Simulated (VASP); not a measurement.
# ScCu (P4mm) in VASP: notebook, part 3 of 3

VASP 6.6.1. The steps go on from the part before.

### Step 6. Single point, PBEsol (all Sc atoms moved +0.087 Å, as atom 1 along Cartesian [0 0 1])

File INCAR:

```
  PREC = Accurate
  ENCUT = 520
  EDIFF = 1E-6
  ISMEAR = 0
  SIGMA = 0.15
  LREAL = False
  LASPH = True
  NELM = 60
  ALGO = Fast
  ISIF = 2
  LWAVE = False
  LCHARG = False
  GGA = PS
  NBANDS = 18
```

File KPOINTS:

```
regular mesh
0
Gamma
  14 14 14
```

File POSCAR:

```
ScCu
1.0
    3.2560000000      0.0000000000      0.0000000000
    0.0000000000      3.2560000000      0.0000000000
    0.0000000000      0.0000000000      3.2560000000
Sc Cu
1 1
Direct
    0.5000000000      0.5000000000      0.5268734644
    0.0000000000      0.0000000000      0.0000000000
```

Potentials or basis: VASP PAW PBE potentials, release 64 (Sc_sv, Cu).

Command:

```console
$ cat potpaw_PBE.64/Sc_sv/POTCAR potpaw_PBE.64/Cu/POTCAR > POTCAR
$ mpirun -np 1 vasp_std > vasp.out
```

OUTCAR:

```text
PREC = Accurate
   ENCUT = 520
   EDIFF = 1E-6
   ISMEAR = 0
   LREAL = False
   LASPH = True
   NELM = 60
   ISIF = 2
   GGA = PS

 ion  position               nearest neighbor table
   1  0.500  0.500  0.527-   2 2.77   2 2.77   2 2.77   2 2.77   2 2.87   2 2.87   2 2.87   2 2.87

   2  0.000  0.000  0.000-   1 2.77   1 2.77   1 2.77   1 2.77   1 2.87   1 2.87   1 2.87   1 2.87

  LATTYP: Found a simple cubic cell.
 ALAT       =     3.2560000000

  Lattice vectors:

 A1 = (   3.2560000000,   0.0000000000,   0.0000000000)
 A2 = (   0.0000000000,   3.2560000000,   0.0000000000)
 A3 = (   0.0000000000,   0.0000000000,   3.2560000000)

Analysis of symmetry for initial positions (statically):
=====================================================================
 Subroutine PRICEL returns:
 Original cell was already a primitive cell.

 Routine SETGRP: Setting up the symmetry group for a
 simple cubic supercell.

 Subroutine GETGRP returns: Found  8 space group operations
 (whereof  8 operations were pure point group operations)
 out of a pool of 48 trial point group operations.

The static configuration has the point symmetry C_4v.

Analysis of symmetry for dynamics (positions and initial velocities):
=====================================================================
 Subroutine PRICEL returns:
 Original cell was already a primitive cell.

 Routine SETGRP: Setting up the symmetry group for a
 simple cubic supercell.

 Subroutine GETGRP returns: Found  8 space group operations
 (whereof  8 operations were pure point group operations)
 out of a pool of 48 trial point group operations.

The dynamic configuration has the point symmetry C_4v.

 Subroutine INISYM returns: Found  8 space group operations
 (whereof  8 operations are pure point group operations),
 and found     1 'primitive' translations

----------------------------------------------------------------------------------------

                                     Primitive cell

  volume of cell :      34.5186

  direct lattice vectors                    reciprocal lattice vectors
     3.256000000  0.000000000  0.000000000     0.307125307  0.000000000  0.000000000
     0.000000000  3.256000000  0.000000000     0.000000000  0.307125307  0.000000000
     0.000000000  0.000000000  3.256000000     0.000000000  0.000000000  0.307125307

  length of vectors
     3.256000000  3.256000000  3.256000000     0.307125307  0.307125307  0.307125307

  position of ions in fractional coordinates (direct lattice)
     0.500000000  0.500000000  0.526873464
     0.000000000  0.000000000  0.000000000

  ion indices of the primitive-cell ions
   primitive index   ion index
                 1           1
                 2           2

----------------------------------------------------------------------------------------

 KPOINTS: regular mesh

Automatic generation of k-mesh.
 Grid dimensions read from file:
 generate k-points for:   14   14   14

 Generating k-lattice:

  Cartesian coordinates                     Fractional coordinates (reciprocal lattice)
     0.021937522  0.000000000  0.000000000     0.071428571  0.000000000  0.000000000
     0.000000000  0.021937522  0.000000000     0.000000000  0.071428571  0.000000000
     0.000000000  0.000000000  0.021937522     0.000000000  0.000000000  0.071428571

  Length of vectors
     0.021937522  0.021937522  0.021937522

  Shift w.r.t. Gamma in fractional coordinates (k-lattice)
     0.000000000  0.000000000  0.000000000

 Subroutine IBZKPT returns following result:
 ===========================================

 Found    288 irreducible k-points:

 Following reciprocal coordinates:
            Coordinates               Weight
  0.000000  0.000000  0.000000      1.000000
  0.071429  0.000000  0.000000      4.000000
  0.000000  0.000000  0.071429      2.000000
  0.142857  0.000000  0.000000      4.000000
  0.000000  0.000000  0.142857      2.000000
  0.214286  0.000000  0.000000      4.000000
[... 16 lines left out ...]
  0.071429  0.000000  0.214286      8.000000
  0.285714  0.071429  0.000000      8.000000
 [... further k-points ...]
   k-points           NKPTS =    288   k-points in BZ     NKDIM =    288   number of bands    NBANDS=     18
   number of dos      NEDOS =    301   number of ions     NIONS =      2
   total plane-waves  NPLWV =  13824
   dimension x,y,z NGX =    24 NGY =   24 NGZ =   24
   dimension x,y,z NGXF=    48 NGYF=   48 NGZF=   48
   ions per type =               1   1
   NGX,Y,Z   is equivalent  to a cutoff of  12.25, 12.25, 12.25 a.u.
   NGXF,Y,Z  is equivalent  to a cutoff of  24.51, 24.51, 24.51 a.u.
 SYSTEM =  unknown system
   PREC   = accura    normal or accurate (medium, high low for compatibility)
   ISTART =      0    job   : 0-new  1-cont  2-samecut
   ICHARG =      2    charge: 1-file 2-atom 10-const
   ISPIN  =      1    spin polarized calculation?
   LNONCOLLINEAR =      F non collinear calculations
   LSORBIT =      F    spin-orbit coupling
   LASPH  =      T    aspherical Exc in radial PAW
   ENCUT  =  520.0 eV  38.22 Ry    6.18 a.u.   6.05  6.05  6.05*2*pi/ulx,y,z
   NELM   =     60;   NELMIN=  2; NELMDL= -5     # of ELM steps
   EDIFF  = 0.1E-05   stopping-criterion for ELM
   LREAL  =      F    real-space projection
[... 7 lines left out ...]
   TEBEG  =    0.0;   TEEND  =   0.0 temperature during run
   PSTRESS=    0.0 pullay stress
   NELECT =      22.0000    total number of electrons
   NUPDOWN=      -1.0000    fix difference up-down
   EMIN   =  10.00;   EMAX   =-10.00  energy-range for DOS
   EFERMI =   0.00;   METHOD = LEGACY
   ISMEAR =     0;   SIGMA  =   0.15  broadening in eV -4-tet -1-fermi 0-gaus
   EFERMI_NEDOS =   21; number of points for ismear=-14 and -15
   IALGO  =     68    algorithm
   IMIX   =      4    mixing-type and parameters
     AMIX     =   0.40;   BMIX     =  1.00
     AMIX_MAG =   1.60;   BMIX_MAG =  1.00
  volume/ion in A,a.u.               =      17.26       116.47
  Fermi-wavevector in a.u.,A,eV,Ry     =   1.408850  2.662340 27.005625  1.984857
  Thomas-Fermi vector in A             =   2.530966
   LORBIT       =      0    0 simple, 1 ext, 2 COOP (PROOUT), +10 PAW based schemes
   GGA     = PS    functional components
   LHFCALC =     F    Hartree Fock is set to
   AEXX    =    0.0000 exact exchange contribution
   IVDW    =     0    specifies the selected vdW correction
   LEPSILON=     F    determine dielectric tensor
   LRPA    =     F    only Hartree local field effects (RPA)
 non-spin polarized calculation
 RMM-DIIS sequential band-by-band and
 Gauss-broadening in eV      SIGMA  =   0.15
  energy-cutoff  :      520.00
  volume of cell :       34.52
 maximum number of plane-waves:       952
   NGX = 13   NGY = 13   NGZ = 13

 number of electron      21.9999974 magnetization

 Free energy of the ion-electron system (eV)
  ---------------------------------------------------
  ext. energy  EPLUGINS =         0.00000000
  ---------------------------------------------------
  free energy    TOTEN  =       -11.42044941 eV

  energy without entropy =      -11.40576028  energy(sigma->0) =      -11.41310485

 E-fermi :   5.3523     XC(G=0): -11.2574

 val. band max:        5.3483313625   @ k =   0.2857   0.1429   0.1429
 cond. band min:       5.3527254385   @ k =   0.2857   0.2143   0.0714
 fundamental gap:      0.0043940759
 Fermi energy:         5.3522572929

 k-point     1 :       0.0000    0.0000    0.0000
  band No.  band energies     occupation
      1     -44.1072      2.00000
      2     -22.7145      2.00000
      3     -22.7142      2.00000
      4     -22.7142      2.00000
      5      -1.7173      2.00000
      6       1.5298      2.00000
[... 10 lines left out ...]
     17      12.1450      0.00000
     18      12.1891      0.00000

 k-point     2 :       0.0714    0.0000    0.0000
  band No.  band energies     occupation
      1     -44.1061      2.00000
      2     -22.7261      2.00000
      3     -22.7135      2.00000
      4     -22.7132      2.00000
      5      -1.6337      2.00000
      6       1.5512      2.00000
[... 10 lines left out ...]
     17      12.3684      0.00000
     18      12.4102      0.00000
[... 442 lines left out ...]
 k-point    24 :       0.2857    0.0714    0.0000
  band No.  band energies     occupation
      1     -44.0927      2.00000
      2     -22.8584      2.00000
      3     -22.7136      2.00000
      4     -22.7014      2.00000
      5      -0.3872      2.00000
      6       1.7845      2.00000
[... 10 lines left out ...]
     17      14.0937      0.00000
     18      14.8035      0.00000

 [... further k-points ...]

------------------------ aborting loop because EDIFF is reached ----------------------------------------

  FORCE on cell =-STRESS in cart. coord.  units (eV):
  Direction    XX          YY          ZZ          XY          YZ          ZX
  --------------------------------------------------------------------------------------
  -------------------------------------------------------------------------------------
  Total       -0.7271664     -0.7271664     -0.7454558      0.0000000     -0.0000000      0.0000000
  in kB      -33.7513530    -33.7513530    -34.6002545      0.0000000     -0.0000000      0.0000000
  external PRESSURE =     -34.0343201 kB  Pullay stress =       0.0000000 kB

 VOLUME and BASIS-vectors are now :
 -----------------------------------------------------------------------------
  energy-cutoff  :      520.00
  volume of cell :       34.52
      direct lattice vectors                 reciprocal lattice vectors
     3.256000000  0.000000000  0.000000000     0.307125307  0.000000000  0.000000000
     0.000000000  3.256000000  0.000000000     0.000000000  0.307125307  0.000000000
     0.000000000  0.000000000  3.256000000     0.000000000  0.000000000  0.307125307

 POSITION                                       TOTAL-FORCE (eV/Angst)
 -----------------------------------------------------------------------------------
      1.62800      1.62800      1.71550         0.000000      0.000000     -0.271959
      0.00000      0.00000      0.00000         0.000000     -0.000000      0.271959
 -----------------------------------------------------------------------------------
    total drift:                                0.000000      0.000000      0.000697

  FREE ENERGIE OF THE ION-ELECTRON SYSTEM (eV)
  ---------------------------------------------------
  free  energy   TOTEN  =       -11.4204494145 eV

  energy  without entropy=      -11.4057602802  energy(sigma->0) =      -11.41310485
```

OSZICAR:

```text
N       E                     dE             d eps       ncg     rms          rms(c)
DAV:   1     0.208994425268E+03    0.20899E+03   -0.11209E+04 10728   0.165E+03
DAV:   2    -0.505822147343E+01   -0.21405E+03   -0.20894E+03 10368   0.400E+02
DAV:   3    -0.135395865474E+02   -0.84814E+01   -0.83125E+01 13622   0.110E+02
DAV:   4    -0.136787211100E+02   -0.13913E+00   -0.13876E+00 14726   0.135E+01
DAV:   5    -0.136804119422E+02   -0.16908E-02   -0.16906E-02 14452   0.125E+00    0.128E+01
RMM:   6    -0.132868151356E+02    0.39360E+00   -0.18824E+01 11550   0.612E+01    0.829E+00
RMM:   7    -0.114385925829E+02    0.18482E+01   -0.55547E+00 12158   0.359E+01    0.184E+00
RMM:   8    -0.114338212611E+02    0.47713E-02   -0.64000E-01 12904   0.789E+00    0.132E+00
RMM:   9    -0.114506771483E+02   -0.16856E-01   -0.19965E-01 11129   0.595E+00    0.135E+00
RMM:  10    -0.114230483865E+02    0.27629E-01   -0.51799E-02 12703   0.318E+00    0.500E-01
RMM:  11    -0.114208237286E+02    0.22247E-02   -0.15561E-02 13044   0.101E+00    0.198E-01
RMM:  12    -0.114204376769E+02    0.38605E-03   -0.15313E-03 13529   0.546E-01    0.705E-02
RMM:  13    -0.114204387699E+02   -0.10931E-05   -0.52674E-04 14188   0.207E-01    0.186E-02
RMM:  14    -0.114204505876E+02   -0.11818E-04   -0.13339E-04 13516   0.918E-02    0.625E-03
RMM:  15    -0.114204506912E+02   -0.10353E-06   -0.12226E-05 11720   0.493E-02    0.939E-03
RMM:  16    -0.114204492398E+02    0.14514E-05   -0.58191E-06 11359   0.343E-02    0.193E-03
RMM:  17    -0.114204494145E+02   -0.17472E-06   -0.18246E-06  8582   0.138E-02
   1 F= -.11420449E+02 E0= -.11413105E+02  d E =-.146891E-01
```

It took 48 s on 1 thread of Intel Xeon 6975P-C (Granite Rapids), shared host; peak memory 0.29 GiB.

What came out:

```yaml
Free_energy: -11.4204 eV
Pressure: -3.4 GPa
Largest_force: 0.272 eV/Å
Band_gap_on_the_k_mesh: zero (bands 11 and 12 overlap by 1.92 eV)
```

Forces on the atoms (eV/Å):
```
Sc   0.000  0.000 -0.272
Cu   0.000  0.000  0.272
```

Levels at points of the mesh, in eV from the Fermi level:
```
           k point  band 7  band 8  band 9  band 10  band 11  band 12  band 13  band 14  band 15  band 16
(0.00, 0.00, 0.00)   -3.81   -2.98   -2.97    -2.97     0.51     0.54     3.19     3.19     3.20     6.79
(0.50, 0.00, 0.00)   -3.27   -3.09   -3.09    -2.88    -2.08     0.32     1.42     1.44     3.11     4.25
(0.00, 0.00, 0.50)   -3.27   -3.09   -3.09    -2.88    -2.07     0.32     1.42     1.42     3.11     4.26
(0.50, 0.50, 0.00)   -3.29   -3.29   -2.64    -1.80     0.16     0.16     0.89     2.53     2.53     3.85
(0.00, 0.50, 0.50)   -3.30   -3.30   -2.64    -1.78     0.14     0.16     0.93     2.53     2.54     3.85
(0.50, 0.50, 0.50)   -3.44   -2.63   -2.63    -1.42    -1.41    -1.41     3.15     3.92     3.92     6.20
```

Caveat: the cell differs from its parent crystal (all Sc atoms moved +0.087 Å, as atom 1 along Cartesian [0 0 1]); the cell stands under tension; the PAW data sets were made with another functional, which shifts forces and pressure a little.

### Step 7. Overview

| cell | further INCAR settings | gap on the mesh (eV) | pressure (GPa) | largest force (eV/Å) |
| --- | --- | --- | --- | --- |
| as given, atomic positions A | ALGO = Fast; EDIFF = 1e-06; NBANDS = 18 | none | -3.4 | 0.31 |
| as given, atomic positions B | ALGO = Fast; EDIFF = 1e-06; NBANDS = 18 | none | -3.4 | 0.23 |
| as given, atomic positions C | ALGO = Fast; EDIFF = 1e-07; NBANDS = 18 | none | -3.5 | 0.16 |
| as given, atomic positions D | ALGO = Fast; EDIFF = 1e-06; NBANDS = 18 | none | -3.5 | 0.08 |
| as given, atomic positions E | ALGO = Fast; EDIFF = 1e-06; NBANDS = 18 | none | -3.4 | 0.27 |

Alike in all rows: task single point; level PBEsol; potentials or basis VASP PAW PBE potentials, release 64 (Sc_sv, Cu); no spin polarisation; k mesh 14 × 14 × 14; cutoff (eV) 520; smearing gaussian 0.15 eV.

Caveats: the cell stands under tension; the PAW data sets were made with another functional, which shifts forces and pressure a little.

Total energies depend on the potentials used, so only differences within one code and one set of settings carry meaning.
